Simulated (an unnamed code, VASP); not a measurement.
# NiI2 in two plane-wave programs, part 2 of 2

Aim: how closely do two programs agree when they are given the same cell, functional and k mesh? Of the first pair: The structure shown is the start of the unnamed-code relaxation below; VASP solves that cell, so the two are compared at the walk's first step.

VASP 6.6.1 and the unnamed code.

So far: The structure; the unnamed code: relaxation, PBEsol with D3(BJ).

In doubt: warnings of the run leave room for a lower electronic state (step 2), so energies may not be the lowest and differences between runs may mislead.

## 3. VASP: single point, PBEsol with D3(BJ), start cell, pair 1

Level of this step: PBEsol with D3(BJ), spin-polarised from a ferromagnetic start; plane waves and PAW (I, Ni) (VASP).

The same cell, functional, mesh and smearing now go to VASP, with its own data sets.

Lines of VASP's logs that name or quote its potential files are left out.

File INCAR:

```
SYSTEM = NiI2
PREC = Accurate
ENCUT = 520
EDIFF = 1E-06
NELM = 200
ISMEAR = -1
SIGMA = 0.02
LREAL = .FALSE.
ALGO = Normal
GGA = PS
IVDW = 12
NBANDS = 35
ISPIN = 2
MAGMOM = 0.21 0.22 0.22 0.21 1.17 1.17
LASPH = .TRUE.
LMAXMIX = 4
LORBIT = 11
LWAVE = .FALSE.
LCHARG = .FALSE.
ISIF = 2
GGA_COMPAT = .FALSE.
KPAR = 2
```

File POSCAR:

```
NiI2
1.0
    3.8920000000      0.0000000000      0.0000000000
   -1.9460000000      3.3705710000      0.0000000000
    0.0000000000      0.0000000000     24.8170000000
I Ni
4 2
Direct
    0.0000000000      0.0000000000      0.6977878067
    0.6666667161      0.3333334322      0.5659292823
    0.3333332839      0.6666665678      0.4340707177
    0.0000000000      0.0000000000      0.3022121933
    0.3333332839      0.6666665678      0.6318585244
    0.6666667161      0.3333334322      0.3681414756
```

File KPOINTS:

```
Automatic mesh
0
Gamma
6 6 1
0 0 0
```

PAW data sets: I and Ni (PBE family, release 64).

Started as:

```bash
> mpirun -np 2 vasp_std
```

Numbers of over 12 decimals in the logs are rounded to 6 here.

What it wrote:

```text
[banner, memory and clock lines left out]
running    2 mpi-ranks, on    1 nodes
 distrk:  each k-point on    1 cores,    2 groups
 distr:  one band on    1 cores,    1 groups

 POSCAR found type information on POSCAR I Ni
 POSCAR found :  2 types and       6 ions
|                                                                             |
|               ----> ADVICE to this user running VASP <----                  |
|                                                                             |
|     You enforced a specific xc type in the INCAR file but a different       |
|     [... a line on the potential file left out ...]
|     I HOPE YOU KNOW WHAT YOU ARE DOING!                                     |
|                                                                             |

 LDA part: xc-table for (Slater+PW92), standard interpolation
 POSCAR, INCAR and KPOINTS ok, starting setup
 FFT: planning ... GRIDC
 FFT: planning ... GRID_SOFT
 FFT: planning ... GRID
 WAVECAR not read
 entering main loop
       N       E                     dE             d eps       ncg     rms          rms(c)
DAV:   1     0.336226453483E+03    0.33623E+03   -0.17368E+04   980   0.111E+03
DAV:   2     0.210224529305E+02   -0.31520E+03   -0.29554E+03  1147   0.243E+02
DAV:   3    -0.191100159791E+02   -0.40132E+02   -0.38878E+02  1162   0.914E+01
DAV:   4    -0.209666675082E+02   -0.18567E+01   -0.18524E+01  1298   0.205E+01
DAV:   5    -0.210015945613E+02   -0.34927E-01   -0.34913E-01  1320   0.333E+00    0.172E+01
DAV:   6    -0.233398468618E+02   -0.23383E+01   -0.34661E+01  1193   0.834E+01    0.300E+01
DAV:   7    -0.193996853545E+02    0.39402E+01   -0.98764E+00  1225   0.579E+01    0.645E+00
DAV:   8    -0.196595125669E+02   -0.25983E+00   -0.29376E+00  1301   0.190E+01    0.520E+00
DAV:   9    -0.194747491932E+02    0.18476E+00   -0.52680E-01  1388   0.118E+01    0.205E+00
DAV:  10    -0.194558605910E+02    0.18889E-01   -0.70511E-02  1443   0.248E+00    0.132E+00
DAV:  11    -0.194559104869E+02   -0.49896E-04   -0.14967E-02  1271   0.165E+00    0.854E-01
DAV:  12    -0.194604464927E+02   -0.45360E-02   -0.60477E-03  1231   0.748E-01    0.324E-01
DAV:  13    -0.194779080720E+02   -0.17462E-01   -0.22232E-03  1135   0.294E-01    0.261E-01
DAV:  14    -0.195032745296E+02   -0.25366E-01   -0.26435E-03  1152   0.219E-01    0.243E-01
[...]
DAV:  24    -0.195333910992E+02   -0.89985E-04   -0.30248E-06   957   0.524E-03    0.146E-03
DAV:  25    -0.195334428476E+02   -0.51748E-04   -0.90794E-07   904   0.263E-03    0.101E-03
DAV:  26    -0.195334743204E+02   -0.31473E-04   -0.74394E-07   862   0.287E-03    0.862E-04
DAV:  27    -0.195334956124E+02   -0.21292E-04   -0.42856E-07   793   0.185E-03    0.549E-04
DAV:  28    -0.195335085594E+02   -0.12947E-04   -0.13477E-07   770   0.879E-04    0.246E-04
DAV:  29    -0.195335180350E+02   -0.94756E-05   -0.14605E-07   798   0.765E-04    0.274E-04
DAV:  30    -0.195335194984E+02   -0.14634E-05   -0.17368E-08   819   0.422E-04    0.166E-04
DAV:  31    -0.195335204123E+02   -0.91387E-06   -0.12611E-08   776   0.278E-04
   1 F= -.21124470E+02 E0= -.21123228E+02  d E =-.248443E-02  mag=     3.9560
```

From OUTCAR (step 3):

```text
ion  position               nearest neighbor table
   1  0.000  0.000  0.698-   5 2.78   5 2.78   5 2.78
   2  0.667  0.333  0.566-   5 2.78   5 2.78   5 2.78
   3  0.333  0.667  0.434-   6 2.78   6 2.78   6 2.78
   4  0.000  0.000  0.302-   6 2.78   6 2.78   6 2.78
   5  0.333  0.667  0.632-   2 2.78   2 2.78   1 2.78   2 2.78   1 2.78   1 2.78
   6  0.667  0.333  0.368-   3 2.78   3 2.78   4 2.78   3 2.78   4 2.78   4 2.78

  LATTYP: Found a hexagonal cell.
 ALAT       =     3.8920000000
 C/A-ratio  =     6.3764131552

 Subroutine GETGRP returns: Found 12 space group operations
 (whereof 12 operations were pure point group operations)

The static configuration has the point symmetry D_3d.

 Found      7 irreducible k-points:

   k-points           NKPTS =      7   k-points in BZ     NKDIM =      7   number of bands    NBANDS=     35

   dimension x,y,z NGX =    30 NGY =   30 NGZ =  192
   dimension x,y,z NGXF=    60 NGYF=   60 NGZF=  384

   ENCUT  =  520.0 eV  38.22 Ry    6.18 a.u.   7.24  7.24 46.14*2*pi/ulx,y,z

   NELECT =      48.0000    total number of electrons

 k-points in reciprocal lattice and weights: Automatic mesh
   0.00000000  0.00000000  0.00000000       0.028
   0.16666667 -0.00000000  0.00000000       0.167
   0.33333333 -0.00000000  0.00000000       0.167
   0.50000000 -0.00000000  0.00000000       0.083
   0.16666667  0.16666667  0.00000000       0.167
   0.33333333  0.16666667  0.00000000       0.333
   0.33333333  0.33333333  0.00000000       0.056

 average (electrostatic) potential at core
       1 -95.6001       2 -95.6401       3 -95.6401       4 -95.6001       5 -91.0204
       6 -91.0204

 E-fermi :   0.2324

 spin component 1
 k-point     1 :       0.0000    0.0000    0.0000
  band No.  band energies     occupation
    ...
     22      -0.5307      1.00000
     23       0.1383      0.99106
     24       0.1383      0.99106
     25       0.2230      0.61533
     26       0.2230      0.61532
     27       3.6046      0.00000
     28       4.2173      0.00000
     29       4.6358      0.00000
     30       4.7851      0.00000
     31       5.0891      0.00000
    ...

 k-point     2 :       0.1667   -0.0000    0.0000
  band No.  band energies     occupation
    ...
     22      -0.7671      1.00000
     23      -0.7545      1.00000
     24      -0.4917      1.00000
     25      -0.0496      1.00000
     26       0.0848      0.99938
     27       4.3464      0.00000
     28       4.5369      0.00000
     29       4.9677      0.00000
     30       5.1263      0.00000
     31       5.6021      0.00000
    ...

 k-point     3 :       0.3333   -0.0000    0.0000
  band No.  band energies     occupation
    ...
     22      -1.3321      1.00000
     23      -0.9140      1.00000
     24      -0.3561      1.00000
     25      -0.2478      1.00000
     26      -0.0617      1.00000
     27       3.1421      0.00000
     28       3.5374      0.00000
     29       4.9571      0.00000
     30       5.2889      0.00000
     31       5.5954      0.00000
    ...

 k-point     4 :       0.5000   -0.0000    0.0000
  band No.  band energies     occupation
    ...
     22      -1.6273      1.00000
     23      -0.7008      1.00000
     24      -0.3060      1.00000
     25      -0.2474      1.00000
     26      -0.1064      1.00000
     27       2.4690      0.00000
     28       3.0687      0.00000
     29       4.7262      0.00000
     30       4.9100      0.00000
     31       5.3774      0.00000
    ...

 k-point     5 :       0.1667    0.1667    0.0000
  band No.  band energies     occupation
    ...
     22      -1.1331      1.00000
     23      -0.8287      1.00000
     24      -0.6631      1.00000
     25      -0.5934      1.00000
     26      -0.2093      1.00000
     27       4.1407      0.00000
     28       4.3995      0.00000
     29       5.3332      0.00000
     30       5.4426      0.00000
     31       5.8278      0.00000
    ...

 k-point     6 :       0.3333    0.1667    0.0000
  band No.  band energies     occupation
    ...
     22      -1.4454      1.00000
     23      -0.9730      1.00000
     24      -0.6947      1.00000
     25      -0.6444      1.00000
     26      -0.2833      1.00000
     27       3.2411      0.00000
     28       3.7671      0.00000
     29       5.2130      0.00000
     30       5.6684      0.00000
     31       6.1531      0.00000
    ...

 Edisp (eV)   -1.59095

  Total      -4.29067    -4.29067    -6.82275     0.00000     0.00000     0.00000
  in kB     -21.11595   -21.11595   -33.57722     0.00000     0.00000     0.00000
  external pressure =      -25.27 kB  Pullay stress =        0.00 kB

  energy-cutoff  :      520.00
  volume of cell :      325.56
      direct lattice vectors                 reciprocal lattice vectors
     3.892000000  0.000000000  0.000000000     0.256937307  0.148342818  0.000000000
    -1.946000000  3.370571000  0.000000000     0.000000000  0.296685636  0.000000000
     0.000000000  0.000000000 24.817000000     0.000000000  0.000000000  0.040294959

 POSITION                                       TOTAL-FORCE (eV/Angst)
 -----------------------------------------------------------------------------------
      0.00000      0.00000     17.31700         0.000000     -0.000000     -1.007574
      1.94600      1.12352     14.04467        -0.000000      0.000000      0.985639
     -0.00000      2.24705     10.77233         0.000000      0.000000     -0.985639
      0.00000      0.00000      7.50000         0.000000      0.000000      1.007574
     -0.00000      2.24705     15.68083        -0.000000      0.000000     -0.020478
      1.94600      1.12352      9.13617         0.000000     -0.000000      0.020478
 -----------------------------------------------------------------------------------
    total drift:                                0.000000      0.000000     -0.000000

  FREE ENERGIE OF THE ION-ELECTRON SYSTEM (eV)
  ---------------------------------------------------
  free  energy   TOTEN  =       -21.1244700492 eV

  energy  without entropy=      -21.1219856212  energy(sigma->0) =      -21.12322784

 total charge
# of ion       s       p       d       tot
------------------------------------------
    1        1.513   2.714   0.026   4.253
    2        1.516   2.707   0.029   4.251
    3        1.516   2.707   0.029   4.251
    4        1.513   2.714   0.026   4.253
    5        0.324   0.293   8.259   8.875
    6        0.324   0.293   8.259   8.875
--------------------------------------------------
tot          6.706  11.426  16.627  34.759

 magnetization (x)
# of ion       s       p       d       tot
------------------------------------------
    1        0.012   0.228   0.002   0.242
    2        0.012   0.233   0.002   0.247
    3        0.012   0.233   0.002   0.247
    4        0.012   0.228   0.002   0.242
    5       -0.001  -0.002   1.242   1.240
    6       -0.001  -0.002   1.242   1.240
--------------------------------------------------
tot          0.046   0.919   2.492   3.457

[... 6 further parts left out ...]
```

The magnetic state follows from one typed start and may not be the lowest.

## 4. Differences

Known differences besides the potentials themselves: VASP starts from the moments at which the unnamed code ended; the data sets hold 104 valence electrons in the unnamed code (on its default PAW (the set named soft_2) files) and 48 in VASP; the cutoff is 420 eV in the unnamed code and 520 eV in VASP; the unnamed code makes its cores anew for this functional, VASP keeps those of its PBE data sets. Total energies have different zeros and are not compared.

Forces (eV/Å; atoms numbered as in POSCAR):

| atom | unnamed code x, y, z | VASP x, y, z |
| --- | --- | --- |
| I1 | 0.000, 0.000, -1.017 | 0.000, 0.000, -1.008 |
| I2 | 0.000, 0.000, 0.998 | 0.000, 0.000, 0.986 |
| I3 | 0.000, 0.000, -0.998 | 0.000, 0.000, -0.986 |
| I4 | 0.000, 0.000, 1.017 | 0.000, 0.000, 1.008 |
| Ni5 | 0.000, 0.000, -0.021 | 0.000, 0.000, -0.020 |
| Ni6 | 0.000, 0.000, 0.021 | 0.000, 0.000, 0.020 |

The forces differ by 5.3 meV/Å r.m.s., which is 1.1 % of the r.m.s. force of 0.470 eV/Å (both taken over all components). Moments aren't recorded for both runs of this pair, so they may hold unlike magnetic states. Where the cell holds vacuum, a pressure given here is an average over it and none of the material.

## 5. The unnamed code: relaxation, PBEsol with D3(BJ)

This run makes the geometry at which the two programs are then compared.

The structure compared here is the end of the unnamed-code relaxation.

This is the run of step 2 again, met here at its other cell.

## 6. VASP: single point, PBEsol with D3(BJ), cell relaxed in part, pair 2

The same cell, functional, mesh and smearing now go to VASP, with its own data sets.

INCAR, as its differences from that of step 3:

```diff
@@ -2,3 +2,3 @@
 PREC = Accurate
-ENCUT = 520
+ENCUT = 600
 EDIFF = 1E-06
```

File POSCAR:

```
NiI2
1.0
    3.8145839834      0.0000000000      0.0000000000
   -1.9072919917      3.3035266345      0.0000000000
    0.0000000000      0.0000000000     24.8170000000
I Ni
4 2
Direct
    0.0000000000      0.0000000000      0.6848064311
    0.6666666667      0.3333333333      0.5648258242
    0.3333333333      0.6666666667      0.4351741758
    0.0000000000      0.0000000000      0.3151935689
    0.3333333333      0.6666666667      0.6246234964
    0.6666666667      0.3333333333      0.3753765036
```

KPOINTS is that of step 3.

Started as:

```bash
> mpirun -np 2 vasp_std
```

What it wrote:

```text
[banner, memory and clock lines left out]
running    2 mpi-ranks, on    1 nodes
[...]
[... a notice as in an earlier step ...]

 LDA part: xc-table for (Slater+PW92), standard interpolation
 POSCAR, INCAR and KPOINTS ok, starting setup
[...]
entering main loop
       N       E                     dE             d eps       ncg     rms          rms(c)
DAV:   1     0.366743296088E+03    0.36674E+03   -0.19055E+04   980   0.125E+03
DAV:   2     0.259855948149E+02   -0.34076E+03   -0.31549E+03  1107   0.259E+02
DAV:   3    -0.189319968482E+02   -0.44918E+02   -0.43697E+02  1175   0.106E+02
DAV:   4    -0.211425574304E+02   -0.22106E+01   -0.22040E+01  1320   0.235E+01
[...]
DAV:  27    -0.198231665992E+02   -0.26136E-05   -0.21859E-07   825   0.127E-03    0.586E-04
DAV:  28    -0.198231680939E+02   -0.14946E-05   -0.18992E-07   835   0.103E-03    0.315E-04
DAV:  29    -0.198231688456E+02   -0.75171E-06   -0.11212E-07   795   0.118E-03
   1 F= -.21545636E+02 E0= -.21541821E+02  d E =-.763144E-02  mag=     3.7372
```

Parts of OUTCAR (step 6):

```text
 Edisp (eV)   -1.72247

  Total      -0.15981    -0.15981    -0.06700     0.00000     0.00000     0.00000
  in kB      -0.81873    -0.81873    -0.34325     0.00000     0.00000     0.00000
  external pressure =       -0.66 kB  Pullay stress =        0.00 kB

 POSITION                                       TOTAL-FORCE (eV/Angst)
 -----------------------------------------------------------------------------------
      0.00000      0.00000     16.99484        -0.000000     -0.000000      0.004608
      1.90729      1.10118     14.01728         0.000000      0.000000     -0.012256
     -0.00000      2.20235     10.79972        -0.000000     -0.000000      0.012256
      0.00000      0.00000      7.82216         0.000000     -0.000000     -0.004608
     -0.00000      2.20235     15.50128        -0.000000      0.000000     -0.007258
      1.90729      1.10118      9.31572        -0.000000     -0.000000      0.007258
 -----------------------------------------------------------------------------------
    total drift:                                0.000000     -0.000000      0.000000

  FREE ENERGIE OF THE ION-ELECTRON SYSTEM (eV)
  ---------------------------------------------------
  free  energy   TOTEN  =       -21.5456364002 eV

  energy  without entropy=      -21.5380049573  energy(sigma->0) =      -21.54182068

 magnetization (x)
# of ion       s       p       d       tot
------------------------------------------
    1        0.014   0.223   0.003   0.240
    2        0.014   0.231   0.003   0.248
    3        0.014   0.231   0.003   0.248
    4        0.014   0.223   0.003   0.240
    5       -0.002  -0.003   1.127   1.122
    6       -0.002  -0.003   1.127   1.122
--------------------------------------------------
tot          0.051   0.902   2.266   3.219

[... 1 part as in an earlier step ...]

[... 2 further parts left out ...]
[key lines of the parts left out:]
E-fermi :   0.6689
```

## 7. Differences

What differs besides the data sets and the points named for the pairs above, as far as they apply: the data sets hold 104 valence electrons in the unnamed code (on its default PAW (the set named soft_2) files) and 48 in VASP; the cutoff is 420 eV in the unnamed code and 600 eV in VASP; site moments are counted in spheres of each program's own size. Total energies have different zeros and are not compared.

Both answers:

| quantity | unnamed code | VASP | difference |
| --- | --- | --- | --- |
| pressure (GPa) | -0.02 | -0.07 | +0.05 |
| total moment (μB) | 3.82 | 3.74 | +0.08 |
| moment on Ni6 (μB) | 1.17 | 1.12 | +0.05 |
| moment on Ni5 (μB) | 1.17 | 1.12 | +0.05 |
| moment on I2 (μB) | 0.22 | 0.25 | -0.03 |
| moment on I3 (μB) | 0.22 | 0.25 | -0.03 |
| moment on I4 (μB) | 0.21 | 0.24 | -0.02 |
| moment on I1 (μB) | 0.21 | 0.24 | -0.02 |

The largest component of a force difference here is 14 meV/Å. Where the cell holds vacuum, a pressure given here is an average over it and none of the material.

## 8. Outcome

```
r.m.s. force difference (single point, PBEsol with D3(BJ), start cell, pair 1)              : 1.1 % of the r.m.s. force
difference in total moment (single point, PBEsol with D3(BJ), cell relaxed in part, pair 2) : 0.079 μB
```

What this shows: The r.m.s. force difference is 1.1 % of the r.m.s. force (single point, PBEsol with D3(BJ), start cell, pair 1), within the 3 % picked in this series as the mark of a large difference. The data sets hold unlike numbers of valence electrons (104 in the unnamed code and 48 in VASP), so part of the differences may come from the potentials. How closely two codes agree says nothing of how well the functional describes the real material.

[Lines on the potential files, build, host, timing and source positions are cut from VASP's logs without a mark.]

[Logs are printed without paths, hosts, clocks, repeated set-up lines and the standing remarks that a program may print on its own settings, such as how far it seeks lower states.]

[Hosts, paths, dates, database ids (printed as entryN), source tags and the programs' standing remarks are cut or masked in the printed files.]

[VASP runs that did not converge can be left out without a line of their own.]
